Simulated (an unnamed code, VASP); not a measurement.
# GaAs: VASP beside the unnamed code

Aim: how closely do two programs agree when they are given the same cell, functional and k mesh? The cell is taken from a series of runs on this material, whose earlier steps may have relaxed, scaled, displaced or heated it; both programs get it as it stands.

Calculated with the unnamed code; plane waves, with VASP 6.6.1 beside it; PBE.

## Step 1: The structure

Symmetry: Imm2, No. 44, orthorhombic system. Conventional cell: a = 3.900 Å, b = 4.067 Å, c = 5.839 Å, α = 90.00°, β = 90.00°, γ = 90.00°. Nearest to Ga lie 4 As at 2.46 to 2.48 Å. As has 4 Ga at 2.46 to 2.48 Å nearest. Farther neighbours are not listed.

## Step 2: VASP: zone-centre phonons, PBE

Second derivatives magnify differences that forces hide, and they need a tight electronic threshold.

Lines of VASP's logs that name or quote its potential files are left out.

Contents of INCAR:

```
SYSTEM = GaAs
PREC = Accurate
ENCUT = 500
EDIFF = 1E-08
NELM = 120
ISMEAR = 0
SIGMA = 0.02
LREAL = .FALSE.
ALGO = Normal
GGA = PE
NBANDS = 15
LORBIT = 11
LWAVE = .FALSE.
LCHARG = .FALSE.
ISIF = 2
IBRION = 8
LASPH = .TRUE.
GGA_COMPAT = .FALSE.
KPAR = 2
```

Contents of POSCAR:

```
GaAs
1.0
   -0.0587726002      2.8168018934      2.9195651915
    2.8168018934     -0.0587726002      2.9195651915
    2.7580292932      2.7580292932      0.0000000000
Ga As
1 1
Direct
    0.0027415011      0.0027415011      0.9972584989
    0.7472584989      0.7472584989      0.7527415011
```

Contents of KPOINTS:

```
Automatic mesh
0
Gamma
12 12 12
0 0 0
```

PAW data sets: Ga_d and As (PBE family, release 64).

The run is started by

```sh
$ mpirun -np 2 vasp_std
```

Numbers of over 12 decimals in the logs are rounded to 6 here.

Output:

```text
[banner, memory and clock lines left out]
running    2 mpi-ranks, on    1 nodes
 distrk:  each k-point on    1 cores,    2 groups
 distr:  one band on    1 cores,    1 groups

 POSCAR found type information on POSCAR GaAs
 POSCAR found :  2 types and       2 ions
 LDA part: xc-table for (Slater+PW92), standard interpolation
 POSCAR, INCAR and KPOINTS ok, starting setup
 FFT: planning ... GRIDC
 FFT: planning ... GRID_SOFT
 FFT: planning ... GRID
 WAVECAR not read
 entering main loop
       N       E                     dE             d eps       ncg     rms          rms(c)
DAV:   1     0.819285381575E+02    0.81929E+02   -0.88626E+03  8528   0.159E+03
DAV:   2    -0.189448776986E+01   -0.83823E+02   -0.80346E+02  9401   0.312E+02
DAV:   3    -0.830244712723E+01   -0.64080E+01   -0.63826E+01 10290   0.688E+01
DAV:   4    -0.840346105528E+01   -0.10101E+00   -0.10099E+00 10178   0.965E+00
DAV:   5    -0.840495629551E+01   -0.14952E-02   -0.14952E-02 10698   0.104E+00    0.283E+00
DAV:   6    -0.826551586996E+01    0.13944E+00   -0.22572E-01 12955   0.823E+00    0.170E+00
DAV:   7    -0.824694085870E+01    0.18575E-01   -0.63468E-02 10735   0.186E+00    0.558E-01
DAV:   8    -0.824775972600E+01   -0.81887E-03   -0.10223E-02 10458   0.119E+00    0.102E-01
DAV:   9    -0.824816073160E+01   -0.40101E-03   -0.97724E-04 10185   0.388E-01    0.527E-02
DAV:  10    -0.824822317585E+01   -0.62444E-04   -0.71506E-05 11172   0.858E-02    0.283E-02
DAV:  11    -0.824827409639E+01   -0.50921E-04   -0.72511E-05  9653   0.665E-02    0.310E-03
DAV:  12    -0.824827452880E+01   -0.43241E-06   -0.15013E-06 10668   0.174E-02    0.139E-03
DAV:  13    -0.824827478695E+01   -0.25815E-06   -0.49915E-07 10087   0.477E-03    0.590E-04
DAV:  14    -0.824827477982E+01    0.71350E-08   -0.13153E-08  9049   0.963E-04
   1 F= -.82482748E+01 E0= -.82482734E+01  d E =-.267954E-05
 Linear response reoptimize wavefunctions to high precision
DAV:   1    -0.824827482783E+01   -0.48016E-07   -0.45064E-09  9884   0.686E-04
DAV:   2    -0.824827482785E+01   -0.14097E-10   -0.15744E-10  6937   0.992E-05
 Linear response DOF=           4
 Linear response progress:
  Degree of freedom:   1/  4
       N       E                     dE             d eps       ncg     rms          rms(c)
RMM:   1    -0.164268876094E+00   -0.16427E+00    0.82964E-02 33040   0.807E+00
RMM:   2    -0.163113602474E+00    0.11553E-02   -0.25322E-02 50461   0.136E+00    0.419E-02
RMM:   3    -0.163351694135E+00   -0.23809E-03   -0.36079E-03 52661   0.416E-01    0.265E-02
RMM:   4    -0.163181470050E+00    0.17022E-03   -0.18181E-03 55880   0.190E-01    0.916E-03
RMM:   5    -0.163166303486E+00    0.15167E-04   -0.52184E-05 55248   0.470E-02    0.429E-03
RMM:   6    -0.163181216166E+00   -0.14913E-04   -0.61858E-06 52964   0.186E-02    0.581E-04
RMM:   7    -0.163178485958E+00    0.27302E-05   -0.17464E-06 54769   0.757E-03    0.348E-04
RMM:   8    -0.163182181389E+00   -0.36954E-05   -0.38606E-07 52674   0.329E-03    0.879E-05
RMM:   9    -0.163182857719E+00   -0.67633E-06   -0.31881E-08 54880   0.139E-03    0.315E-05
RMM:  10    -0.163183262956E+00   -0.40524E-06    0.80458E-08 55230   0.649E-04    0.163E-05
RMM:  11    -0.163183381632E+00   -0.11868E-06    0.67713E-08 51033   0.292E-04    0.770E-06
RMM:  12    -0.163183380664E+00    0.96777E-09    0.85451E-09 54866   0.143E-04    0.341E-06
 first order change of Fermi-energy  -0.88874E-05
 force on displaced ion       1 direction 1 :  -8.885  -0.313  -0.004
 Linear response progress:
  Degree of freedom:   2/  4
       N       E                     dE             d eps       ncg     rms          rms(c)
RMM:   1    -0.164740128500E+00   -0.16474E+00    0.59678E-02 10639   0.788E+00
RMM:   2    -0.163405874382E+00    0.13343E-02   -0.24768E-02 16033   0.132E+00    0.417E-02
RMM:   3    -0.163603901981E+00   -0.19803E-03   -0.33084E-03 16818   0.398E-01    0.273E-02
RMM:   4    -0.163424387654E+00    0.17951E-03   -0.12642E-03 17683   0.172E-01    0.916E-03
RMM:   5    -0.163430320156E+00   -0.59325E-05   -0.45725E-05 17557   0.439E-02    0.383E-03
RMM:   6    -0.163442321167E+00   -0.12001E-04   -0.63601E-06 16814   0.170E-02    0.527E-04
RMM:   7    -0.163443669228E+00   -0.13481E-05   -0.12771E-06 17201   0.715E-03    0.311E-04
RMM:   8    -0.163446095393E+00   -0.24262E-05   -0.62376E-07 16871   0.308E-03    0.902E-05
RMM:   9    -0.163446958614E+00   -0.86322E-06   -0.12884E-07 17033   0.134E-03    0.210E-05
RMM:  10    -0.163446931505E+00    0.27110E-07   -0.18012E-07 17231   0.618E-04    0.137E-05
RMM:  11    -0.163447092178E+00   -0.16067E-06   -0.37266E-08 16765   0.288E-04    0.302E-06
RMM:  12    -0.163447060081E+00    0.32097E-07   -0.31136E-08 17229   0.130E-04    0.452E-06
RMM:  13    -0.163447121008E+00   -0.60928E-07   -0.18105E-08 16906   0.653E-05    0.119E-06
RMM:  14    -0.163447126089E+00   -0.50808E-08   -0.87988E-09 17465   0.331E-05    0.538E-07
 first order change of Fermi-energy   0.13198E+01
 force on displaced ion       1 direction 3 :  -0.000  -0.000  -8.948
 Linear response progress:
  Degree of freedom:   3/  4
       N       E                     dE             d eps       ncg     rms          rms(c)
RMM:   1    -0.441537815324E-01   -0.44154E-01    0.62841E-02 59367   0.144E+00
RMM:   2    -0.434324825434E-01    0.72130E-03   -0.38765E-03 46550   0.375E-01    0.782E-02
RMM:   3    -0.434433551646E-01   -0.10873E-04   -0.30545E-04 52816   0.119E-01    0.445E-02
RMM:   4    -0.436998457095E-01   -0.25649E-03   -0.51741E-05 52831   0.538E-02    0.438E-03
RMM:   5    -0.437127368930E-01   -0.12891E-04   -0.42900E-06 53648   0.149E-02    0.228E-03
RMM:   6    -0.437017300257E-01    0.11007E-04   -0.85807E-07 51286   0.535E-03    0.582E-04
RMM:   7    -0.437005218264E-01    0.12082E-05   -0.91231E-08 53660   0.195E-03    0.165E-04
RMM:   8    -0.437001333141E-01    0.38851E-06   -0.18852E-08 51729   0.789E-04    0.475E-05
RMM:   9    -0.437000300919E-01    0.10322E-06   -0.33080E-10 52633   0.298E-04    0.720E-06
RMM:  10    -0.436999674612E-01    0.62631E-07   -0.88752E-10 53010   0.110E-04    0.414E-06
RMM:  11    -0.436999733611E-01   -0.58998E-08    0.26896E-11 52128   0.446E-05    0.130E-06
 first order change of Fermi-energy   0.12123E-03
 force on displaced ion       2 direction 1 :  -8.881  -0.322  -0.000
 Linear response progress:
  Degree of freedom:   4/  4
       N       E                     dE             d eps       ncg     rms          rms(c)
RMM:   1    -0.443566945325E-01   -0.44357E-01    0.64955E-02 18234   0.148E+00
RMM:   2    -0.436214772576E-01    0.73522E-03   -0.40152E-03 15085   0.375E-01    0.812E-02
RMM:   3    -0.436620408769E-01   -0.40564E-04   -0.30321E-04 16964   0.118E-01    0.460E-02
RMM:   4    -0.439447979647E-01   -0.28276E-03   -0.55736E-05 16995   0.543E-02    0.455E-03
RMM:   5    -0.439559352275E-01   -0.11137E-04   -0.48014E-06 17452   0.154E-02    0.242E-03
RMM:   6    -0.439426650226E-01    0.13270E-04   -0.75903E-07 16537   0.535E-03    0.668E-04
RMM:   7    -0.439419964087E-01    0.66861E-06   -0.10597E-07 16574   0.208E-03    0.210E-04
RMM:   8    -0.439414461918E-01    0.55022E-06   -0.22176E-08 16172   0.906E-04    0.541E-05
RMM:   9    -0.439413790003E-01    0.67192E-07   -0.26669E-09 16954   0.345E-04    0.227E-05
RMM:  10    -0.439413142216E-01    0.64779E-07   -0.92092E-10 16130   0.129E-04    0.406E-06
RMM:  11    -0.439413488276E-01   -0.34606E-07    0.14832E-11 17403   0.475E-05    0.152E-06
RMM:  12    -0.439413403180E-01    0.85095E-08   -0.12604E-10 16518   0.195E-05    0.597E-07
 first order change of Fermi-energy  -0.13191E+01
 force on displaced ion       2 direction 3 :  -0.000  -0.000  -8.965
 Linear response finished
```

Parts of OUTCAR (step 2):

```text
ion  position               nearest neighbor table
   1  0.003  0.003  0.997-   2 2.46   2 2.46   2 2.48   2 2.48
   2  0.747  0.747  0.753-   1 2.46   1 2.46   1 2.48   1 2.48

  LATTYP: Found a body centered orthorhombic cell.
 ALAT       =     3.9004424319
 B/A-ratio  =     1.0426192719
 C/A-ratio  =     1.4970430881

 Subroutine GETGRP returns: Found  4 space group operations
 (whereof  4 operations were pure point group operations)

The static configuration has the point symmetry C_2v.

 Found    280 irreducible k-points:

   k-points           NKPTS =    280   k-points in BZ     NKDIM =    280   number of bands    NBANDS=     15

   dimension x,y,z NGX =    30 NGY =   30 NGZ =   28
   dimension x,y,z NGXF=    60 NGYF=   60 NGZF=   56

   ENCUT  =  500.0 eV  36.75 Ry    6.06 a.u.   7.40  7.40  7.11*2*pi/ulx,y,z

   NELECT =      18.0000    total number of electrons

 k-points in reciprocal lattice and weights: Automatic mesh
   0.00000000  0.00000000  0.00000000       0.001
   0.08333333  0.00000000  0.00000000       0.002
   0.16666667 -0.00000000  0.00000000       0.002
   0.25000000 -0.00000000  0.00000000       0.002
   0.33333333  0.00000000  0.00000000       0.002
   0.41666667 -0.00000000  0.00000000       0.002
   0.50000000 -0.00000000  0.00000000       0.001
   0.08333333  0.08333333  0.00000000       0.001
   0.16666667  0.08333333  0.00000000       0.002
[...]
0.25000000  0.25000000  0.50000000       0.001
  -0.25000000  0.25000000  0.50000000       0.001

 average (electrostatic) potential at core
       1 -66.5899       2 -50.5346

  Total        0.7155706      0.7155706      0.0457646      0.6708286      0.0000000      0.0000000
  in kB       24.7566231     24.7566231      1.5833188     23.2086822      0.0000000      0.0000000
  external PRESSURE =      17.0321883 kB  Pullay stress =       0.0000000 kB

  energy-cutoff  :      500.00
  volume of cell :       46.31
      direct lattice vectors                 reciprocal lattice vectors
    -0.058772600  2.816801893  2.919565191    -0.173878298  0.173878298  0.171258378
     2.816801893 -0.058772600  2.919565191     0.173878298 -0.173878298  0.171258378
     2.758029293  2.758029293  0.000000000     0.181288865  0.181288865 -0.171258378

 POSITION                                       TOTAL-FORCE (eV/Angst)
 -----------------------------------------------------------------------------------
      2.75803      2.75803      0.01601         0.000000      0.000000      0.001988
      4.13704      4.13704      4.36334        -0.000000     -0.000000     -0.001988
 -----------------------------------------------------------------------------------
    total drift:                               -0.000031     -0.000031      0.000036

 Eigenvectors and eigenvalues of the dynamical matrix
 ----------------------------------------------------

   1 f  =    7.890767 THz    49.579151 2PiTHz  263.207653 cm-1    32.633575 meV
             X         Y         Z           dx          dy          dz
      2.758029  2.758029  0.016008     0.508836    0.508836    0.000000
      4.137044  4.137044  4.363340    -0.491005   -0.491005   -0.000000

   2 f  =    7.785141 THz    48.915484 2PiTHz  259.684353 cm-1    32.196742 meV
             X         Y         Z           dx          dy          dz
      2.758029  2.758029  0.016008     0.000000    0.000000   -0.719382
      4.137044  4.137044  4.363340    -0.000000   -0.000000    0.694615

   3 f  =    7.613423 THz    47.836550 2PiTHz  253.956467 cm-1    31.486575 meV
             X         Y         Z           dx          dy          dz
      2.758029  2.758029  0.016008     0.509082   -0.509082    0.000000
      4.137044  4.137044  4.363340    -0.490750    0.490750   -0.000000

   4 f/i=    0.001134 THz     0.007122 2PiTHz    0.037810 cm-1     0.004688 meV
             X         Y         Z           dx          dy          dz
      2.758029  2.758029  0.016008     0.491005    0.491005    0.000000
      4.137044  4.137044  4.363340     0.508836    0.508836    0.000000

   5 f/i=    0.002727 THz     0.017136 2PiTHz    0.090975 cm-1     0.011279 meV
             X         Y         Z           dx          dy          dz
      2.758029  2.758029  0.016008    -0.490750    0.490750    0.000000
      4.137044  4.137044  4.363340    -0.509082    0.509082    0.000000

   6 f/i=    0.003596 THz     0.022597 2PiTHz    0.119965 cm-1     0.014874 meV
             X         Y         Z           dx          dy          dz
      2.758029  2.758029  0.016008    -0.000000    0.000000   -0.694615
      4.137044  4.137044  4.363340    -0.000000    0.000000   -0.719382

 ELASTIC MODULI CONTR FROM IONIC RELAXATION (kBar)
 Direction    XX          YY          ZZ          XY          YZ          ZX
 --------------------------------------------------------------------------------
 XX          -1.6556     -1.6556     -2.6748    -17.0621     -0.0000     -0.0000
 YY          -1.6556     -1.6556     -2.6748    -17.0621     -0.0000     -0.0000
 ZZ          -2.6748     -2.6748     -4.3214    -27.5655     -0.0000     -0.0000
 XY         -17.0621    -17.0621    -27.5655   -175.8369     -0.0000     -0.0000
 YZ          -0.0000     -0.0000     -0.0000     -0.0000   -182.5723    -42.4619
 ZX          -0.0000     -0.0000     -0.0000     -0.0000    -42.4619   -176.5464
 --------------------------------------------------------------------------------
```

The gap is read on the k-mesh alone, so it is an upper bound where the band edges lie off the mesh.

(Continued in part 2 of 2.)

[Lines on the potential files, build, host, timing and source positions are cut from VASP's logs without a mark.]

[Logs are printed without paths, hosts, clocks, repeated set-up lines and the standing remarks that a program may print on its own settings, such as how far it seeks lower states.]

[Hosts, paths, dates, database ids (printed as entryN), source tags and the programs' standing remarks are cut or masked in the printed files.]

[VASP runs that did not converge can be left out without a line of their own.]
